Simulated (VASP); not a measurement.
# CuO (Tenorite): free energy less that at the narrowest width against fermi-Dirac width σ, fitted and tested on a withheld row

System: CuO (Tenorite), 2 Cu and 2 O in the cell, space group Cc. From the study “How k-mesh and smearing change a VASP run on CuO (Tenorite)”.

Method: convergence of PBEsol results with the smearing; plane waves and PAW (VASP 6.6.1).

One cell and one 8×8×5 mesh.

The table, with one value held back:

```tsv
Fermi-Dirac width σ (eV)	free energy less that at the narrowest width (meV/atom)
0.01	0.0
0.05	-1.8
0.1	-8.6
0.2	?
0.5	-216.1
```

What free energy less that at the narrowest width should the row at fermi-Dirac width σ = 0.2 eV hold? Fit a suitable law to the other rows.

**Law.** In a metal whose density of states N is smooth at the Fermi level, smearing lowers the free energy by π² N σ²/6; the slope and curvature of N add a term in σ⁴, so the fit is a parabola in s = σ². In symbols, F = c0 + c1 s + c2 s², with free energy less that at the narrowest width in meV/atom.

**Fit.** Least squares on 4 rows gives c0 = 0.21943, c1 = -878.069 and c2 = 51.163.

```tsv
Fermi-Dirac width σ (eV)	s	computed	fit	computed − fit
0.01	1.000e-4	0.0	0.13	-0.13
0.05	0.0025	-1.8	-1.98	0.18
0.1	0.01	-8.6	-8.56	-0.04
0.5	0.25	-216.1	-216.10	0.00
```

The linear term gives N = 0.53 states per eV and atom, an average over the width; on a finite mesh the narrowest widths see single levels, not a smooth N.

**Prediction.** At fermi-Dirac width σ = 0.2 eV, s = 0.04, so the law predicts -34.82 meV/atom. The computed value is -35.8 meV/atom, 0.98 below the prediction. The row lies between fitted rows, so this is an interpolation.

Measured cost of this study's runs, whether or not they are used above (VASP, SCF, PBEsol, CuO, 4 atoms, cutoff 520 eV), all on 4 MPI ranks of Intel Xeon Platinum 8488C (Sapphire Rapids), shared host:

| k-mesh | runs | wall time |
| --- | --- | --- |
| 2×2×2 | 1 | 6.4 s |
| 3×3×2 | 1 | 7.6 s |
| 4×4×3 | 1 | 9 s |
| 6×6×3 | 1 | 11 s |
| 7×7×4 | 1 | 12 s |
| 10×10×5 | 1 | 22 s |
| 12×12×7 | 1 | 36 s |
| 15×15×8 | 1 | 60 s |
| 8×8×5 | 11 | 15 to 21 s each |

[Lines on the potential files, build, host, timing and source positions are cut from VASP's logs without a mark.]

[Logs are printed without paths, hosts, clocks, repeated set-up lines and the standing remarks that a program may print on its own settings, such as how far it seeks lower states.]

[Hosts, paths, dates, database ids (printed as entryN), source tags and the programs' standing remarks are cut or masked in the printed files.]

[A measured line is paired with the nearest computed mode of its activity, which favours agreement.]

[In band tables of VASP the shares of atoms and orbitals are scaled to a sum of 1 inside the atoms' spheres.]
